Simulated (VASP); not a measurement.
# HfBRh3 (Pm-3m) in VASP: single point with PBEsol

Aim: the single point of HfBRh3 with PBEsol.

Program: VASP 6.6.1. These are calculated values, not measurements. Logs are shortened: lines on timing, memory, paths and dates and some standing lists are left out, and cuts for length are marked.

**1. The cell of the first run**

It takes space group Pm-3m (No. 221, cubic). Conventional cell: a = 4.095 Å, b = 4.095 Å, c = 4.095 Å, α = 90.00°, β = 90.00°, γ = 90.00°. Within 3.8 Å of Hf (site symmetry m-3m) lie 12 Rh at 2.90 Å and 8 B at 3.55 Å. Within 2.7 Å of B (site symmetry m-3m) lie 6 Rh at 2.05 Å. Within 2.7 Å of Rh (site symmetry 4/mmm) lie 2 B at 2.05 Å.

**2. Single point, PBEsol**

Contents of INCAR:

```
SYSTEM = HfBRh3
PREC = Accurate
ENCUT = 520
EDIFF = 1E-6
ISMEAR = -1
SIGMA = 0.15
LREAL = .False.
LASPH = .True.
NELM = 60
ALGO = Normal
ISIF = 2
LWAVE = .False.
LCHARG = .True.
GGA = PS
LELF = .True.
LVHAR = .True.
NBANDS = 37
```

Contents of KPOINTS:

```
regular mesh
0
Gamma
  6 6 6
  0 0 0
```

Contents of POSCAR:

```
HfBRh3
1.0
    4.0952630000      0.0000000000      0.0000000000
    0.0000000000      4.0952630000      0.0000000000
    0.0000000000      0.0000000000      4.0952630000
Hf B Rh
1 1 3
Direct
    0.0000000000      0.0000000000      0.0000000000
    0.5000000000      0.5000000000      0.5000000000
    0.0000000000      0.5000000000      0.5000000000
    0.5000000000      0.5000000000      0.0000000000
    0.5000000000      0.0000000000      0.5000000000
```

Potentials or basis: VASP PAW PBE potentials, release 64 (Hf_pv, B, Rh_pv).

Launch:

```console
$ cat potpaw_PBE.64/Hf_pv/POTCAR potpaw_PBE.64/B/POTCAR potpaw_PBE.64/Rh_pv/POTCAR > POTCAR
$ mpirun -np 1 vasp_std > vasp.out
```

OUTCAR:

```text
SYSTEM = HfBRh3
   PREC = Accurate
   ENCUT = 520
   EDIFF = 1E-6
   ISMEAR = -1
   LREAL = .False.
   LASPH = .True.
   NELM = 60
   ISIF = 2
   GGA = PS

 ion  position               nearest neighbor table
   1  0.000  0.000  0.000-   3 2.90   4 2.90   5 2.90   3 2.90   5 2.90   3 2.90   4 2.90   3 2.90
                             4 2.90   5 2.90   5 2.90   4 2.90
   2  0.500  0.500  0.500-   3 2.05   4 2.05   5 2.05   4 2.05   5 2.05   3 2.05
   3  0.000  0.500  0.500-   2 2.05   2 2.05   4 2.90   5 2.90   1 2.90   4 2.90   1 2.90   5 2.90
                             1 2.90   1 2.90   4 2.90   5 2.90   4 2.90   5 2.90
   4  0.500  0.500  0.000-   2 2.05   2 2.05   3 2.90   5 2.90   1 2.90   3 2.90   5 2.90   1 2.90
                             5 2.90   5 2.90   1 2.90   3 2.90   3 2.90   1 2.90
   5  0.500  0.000  0.500-   2 2.05   2 2.05   3 2.90   4 2.90   1 2.90   4 2.90   1 2.90   3 2.90
                             4 2.90   4 2.90   1 2.90   3 2.90   1 2.90   3 2.90

  LATTYP: Found a simple cubic cell.
 ALAT       =     4.0952630000

  Lattice vectors:

 A1 = (   4.0952630000,   0.0000000000,   0.0000000000)
 A2 = (   0.0000000000,   4.0952630000,   0.0000000000)
 A3 = (   0.0000000000,   0.0000000000,   4.0952630000)

Analysis of symmetry for initial positions (statically):
=====================================================================
 Subroutine PRICEL returns:
 Original cell was already a primitive cell.

 Routine SETGRP: Setting up the symmetry group for a
 simple cubic supercell.

 Subroutine GETGRP returns: Found 48 space group operations
 (whereof 48 operations were pure point group operations)
 out of a pool of 48 trial point group operations.

The static configuration has the point symmetry O_h .

Analysis of symmetry for dynamics (positions and initial velocities):
=====================================================================
 Subroutine PRICEL returns:
 Original cell was already a primitive cell.

 Routine SETGRP: Setting up the symmetry group for a
 simple cubic supercell.

 Subroutine GETGRP returns: Found 48 space group operations
 (whereof 48 operations were pure point group operations)
 out of a pool of 48 trial point group operations.

The dynamic configuration has the point symmetry O_h .

 Subroutine INISYM returns: Found 48 space group operations
 (whereof 48 operations are pure point group operations),
 and found     1 'primitive' translations

----------------------------------------------------------------------------------------

                                     Primitive cell

  volume of cell :      68.6824

  direct lattice vectors                    reciprocal lattice vectors
     4.095263000  0.000000000  0.000000000     0.244184562  0.000000000  0.000000000
     0.000000000  4.095263000  0.000000000     0.000000000  0.244184562  0.000000000
     0.000000000  0.000000000  4.095263000     0.000000000  0.000000000  0.244184562

  length of vectors
     4.095263000  4.095263000  4.095263000     0.244184562  0.244184562  0.244184562

  position of ions in fractional coordinates (direct lattice)
     0.000000000  0.000000000  0.000000000
     0.500000000  0.500000000  0.500000000
     0.000000000  0.500000000  0.500000000
     0.500000000  0.500000000  0.000000000
     0.500000000  0.000000000  0.500000000

  ion indices of the primitive-cell ions
   primitive index   ion index
                 1           1
                 2           2
                 3           3
                 4           4
                 5           5

----------------------------------------------------------------------------------------

 KPOINTS: regular mesh

Automatic generation of k-mesh.
 Grid dimensions read from file:
 generate k-points for:    6    6    6

 Generating k-lattice:

  Cartesian coordinates                     Fractional coordinates (reciprocal lattice)
     0.040697427  0.000000000  0.000000000     0.166666667  0.000000000  0.000000000
     0.000000000  0.040697427  0.000000000     0.000000000  0.166666667  0.000000000
     0.000000000  0.000000000  0.040697427     0.000000000  0.000000000  0.166666667

  Length of vectors
     0.040697427  0.040697427  0.040697427

  Shift w.r.t. Gamma in fractional coordinates (k-lattice)
     0.000000000  0.000000000  0.000000000

 Subroutine IBZKPT returns following result:
 ===========================================

 Found     20 irreducible k-points:

 Following reciprocal coordinates:
            Coordinates               Weight
  0.000000  0.000000  0.000000      1.000000
  0.166667  0.000000  0.000000      6.000000
  0.333333  0.000000  0.000000      6.000000
  0.500000  0.000000  0.000000      3.000000
  0.166667  0.166667  0.000000     12.000000
  0.333333  0.166667  0.000000     24.000000
[... 12 lines left out ...]
  0.500000  0.500000  0.333333      6.000000
  0.500000  0.500000  0.500000      1.000000
   k-points           NKPTS =     20   k-points in BZ     NKDIM =     20   number of bands    NBANDS=     37
   number of dos      NEDOS =    301   number of ions     NIONS =      5
   total plane-waves  NPLWV =  27000
   dimension x,y,z NGX =    30 NGY =   30 NGZ =   30
   dimension x,y,z NGXF=    60 NGYF=   60 NGZF=   60
   ions per type =               1   1   3
   NGX,Y,Z   is equivalent  to a cutoff of  12.18, 12.18, 12.18 a.u.
   NGXF,Y,Z  is equivalent  to a cutoff of  24.36, 24.36, 24.36 a.u.
 SYSTEM =  HfBRh3
   PREC   = accura    normal or accurate (medium, high low for compatibility)
   ISTART =      0    job   : 0-new  1-cont  2-samecut
   ICHARG =      2    charge: 1-file 2-atom 10-const
   ISPIN  =      1    spin polarized calculation?
   LNONCOLLINEAR =      F non collinear calculations
   LSORBIT =      F    spin-orbit coupling
   LASPH  =      T    aspherical Exc in radial PAW
   ENCUT  =  520.0 eV  38.22 Ry    6.18 a.u.   7.61  7.61  7.61*2*pi/ulx,y,z
   NELM   =     60;   NELMIN=  2; NELMDL= -5     # of ELM steps
   EDIFF  = 0.1E-05   stopping-criterion for ELM
   LREAL  =      F    real-space projection
   EDIFFG = 0.1E-04   stopping-criterion for IOM
   NSW    =      0    number of steps for IOM
   IBRION =     -1    ionic relax: 0-MD 1-quasi-New 2-CG
   NFREE  =      0    steps in history (QN), initial steepest desc. (CG)
   ISIF   =      2    stress and relaxation
   ISYM   =      2    0-nonsym 1-usesym 2-fastsym
   POTIM  = 0.5000    time-step for ionic-motion
   TEBEG  =    0.0;   TEEND  =   0.0 temperature during run
   PSTRESS=    0.0 pullay stress
   NELECT =      58.0000    total number of electrons
   NUPDOWN=      -1.0000    fix difference up-down
   EMIN   =  10.00;   EMAX   =-10.00  energy-range for DOS
   EFERMI =   0.00;   METHOD = LEGACY
   ISMEAR =    -1;   SIGMA  =   0.15  broadening in eV -4-tet -1-fermi 0-gaus
   EFERMI_NEDOS =   21; number of points for ismear=-14 and -15
   IALGO  =     38    algorithm
   IMIX   =      4    mixing-type and parameters
     AMIX     =   0.40;   BMIX     =  1.00
     AMIX_MAG =   1.60;   BMIX_MAG =  1.00
  volume/ion in A,a.u.               =      13.74        92.70
  Fermi-wavevector in a.u.,A,eV,Ry     =   1.547399  2.924160 32.578392  2.394444
  Thomas-Fermi vector in A             =   2.652498
   LORBIT       =      0    0 simple, 1 ext, 2 COOP (PROOUT), +10 PAW based schemes
   GGA     = PS    functional components
   LHFCALC =     F    Hartree Fock is set to
   AEXX    =    0.0000 exact exchange contribution
   IVDW    =     0    specifies the selected vdW correction
   LEPSILON=     F    determine dielectric tensor
   LRPA    =     F    only Hartree local field effects (RPA)
 non-spin polarized calculation
  energy-cutoff  :      520.00
  volume of cell :       68.68
 maximum number of plane-waves:      1865
   NGX = 15   NGY = 15   NGZ = 15

 number of electron      58.0000043 magnetization

 Free energy of the ion-electron system (eV)
  ---------------------------------------------------
  ext. energy  EPLUGINS =         0.00000000
  ---------------------------------------------------
  free energy    TOTEN  =       -45.91687046 eV

  energy without entropy =      -45.86123373  energy(sigma->0) =      -45.88905210

 E-fermi :   9.7877     XC(G=0): -13.2388

 val. band max:        9.7533729631   @ k =   0.5000   0.5000   0.5000
 cond. band min:      10.1576448138   @ k =   0.1667   0.0000   0.0000
 fundamental gap:      0.4042718508
 Fermi energy:         9.7876715169

 k-point     1 :       0.0000    0.0000    0.0000
  band No.  band energies     occupation
      1     -37.3533      2.00000
      2     -37.3533      2.00000
      3     -37.3533      2.00000
      4     -36.8433      2.00000
      5     -36.8433      2.00000
      6     -36.8433      2.00000
[... 29 lines left out ...]
     36      13.8824      0.00000
     37      16.0091      0.00000

 k-point     2 :       0.1667    0.0000    0.0000
  band No.  band energies     occupation
      1     -37.3493      2.00000
      2     -37.3493      2.00000
      3     -37.3453      2.00000
      4     -36.8515      2.00000
      5     -36.8456      2.00000
      6     -36.8456      2.00000
[... 29 lines left out ...]
     36      13.8328      0.00000
     37      15.4712      0.00000

 k-point     3 :       0.3333    0.0000    0.0000
  band No.  band energies     occupation
      1     -37.3411      2.00000
      2     -37.3411      2.00000
      3     -37.3284      2.00000
      4     -36.8687      2.00000
      5     -36.8529      2.00000
      6     -36.8529      2.00000
[... 29 lines left out ...]
     36      13.7446      0.00000
     37      15.7365      0.00000
[... 601 lines left out ...]
 k-point    19 :       0.5000    0.5000    0.3333
  band No.  band energies     occupation
      1     -37.5293      2.00000
      2     -37.2228      2.00000
      3     -37.2016      2.00000
      4     -36.9633      2.00000
      5     -36.9498      2.00000
      6     -36.9498      2.00000
[... 29 lines left out ...]
     36      13.7664      0.00000
     37      15.9872      0.00000

 k-point    20 :       0.5000    0.5000    0.5000
  band No.  band energies     occupation
      1     -37.5492      2.00000
      2     -37.2016      2.00000
      3     -37.2016      2.00000
      4     -36.9641      2.00000
      5     -36.9641      2.00000
      6     -36.9641      2.00000
[... 29 lines left out ...]
     36      13.2906      0.00000
     37      16.2666      0.00000

------------------------ aborting loop because EDIFF is reached ----------------------------------------

  FORCE on cell =-STRESS in cart. coord.  units (eV):
  Direction    XX          YY          ZZ          XY          YZ          ZX
  --------------------------------------------------------------------------------------
  -------------------------------------------------------------------------------------
  Total       -1.4793707     -1.4793707     -1.4793707     -0.0000000     -0.0000000      0.0000000
  in kB      -34.5097820    -34.5097820    -34.5097820     -0.0000000     -0.0000000      0.0000000
  external PRESSURE =     -34.5097820 kB  Pullay stress =       0.0000000 kB

 VOLUME and BASIS-vectors are now :
 -----------------------------------------------------------------------------
  energy-cutoff  :      520.00
  volume of cell :       68.68
      direct lattice vectors                 reciprocal lattice vectors
     4.095263000  0.000000000  0.000000000     0.244184562  0.000000000  0.000000000
     0.000000000  4.095263000  0.000000000     0.000000000  0.244184562  0.000000000
     0.000000000  0.000000000  4.095263000     0.000000000  0.000000000  0.244184562

 POSITION                                       TOTAL-FORCE (eV/Angst)
 -----------------------------------------------------------------------------------
      0.00000      0.00000      0.00000         0.000000      0.000000      0.000000
      2.04763      2.04763      2.04763         0.000000      0.000000      0.000000
      0.00000      2.04763      2.04763         0.000000      0.000000      0.000000
      2.04763      2.04763      0.00000         0.000000      0.000000      0.000000
      2.04763      0.00000      2.04763         0.000000      0.000000      0.000000
 -----------------------------------------------------------------------------------
    total drift:                                0.000000      0.000000     -0.000000

  FREE ENERGIE OF THE ION-ELECTRON SYSTEM (eV)
  ---------------------------------------------------
  free  energy   TOTEN  =       -45.9168704642 eV

  energy  without entropy=      -45.8612337346  energy(sigma->0) =      -45.88905210
```

It took 30 s on 1 thread of Intel Xeon 6975P-C (Granite Rapids), shared host; peak memory 0.19 GiB.

What came out:

```yaml
Free_energy: -45.9169 eV
Pressure: -3.5 GPa
Band_gap_on_the_k_mesh: zero (band 29 reaches 9.75 eV, above the bottom of band 30 at 9.50 eV)
```

Caveat: the PAW data sets were made with another functional, which shifts forces and pressure a little; spin-orbit coupling is left out, which moves the levels of the heavy elements.
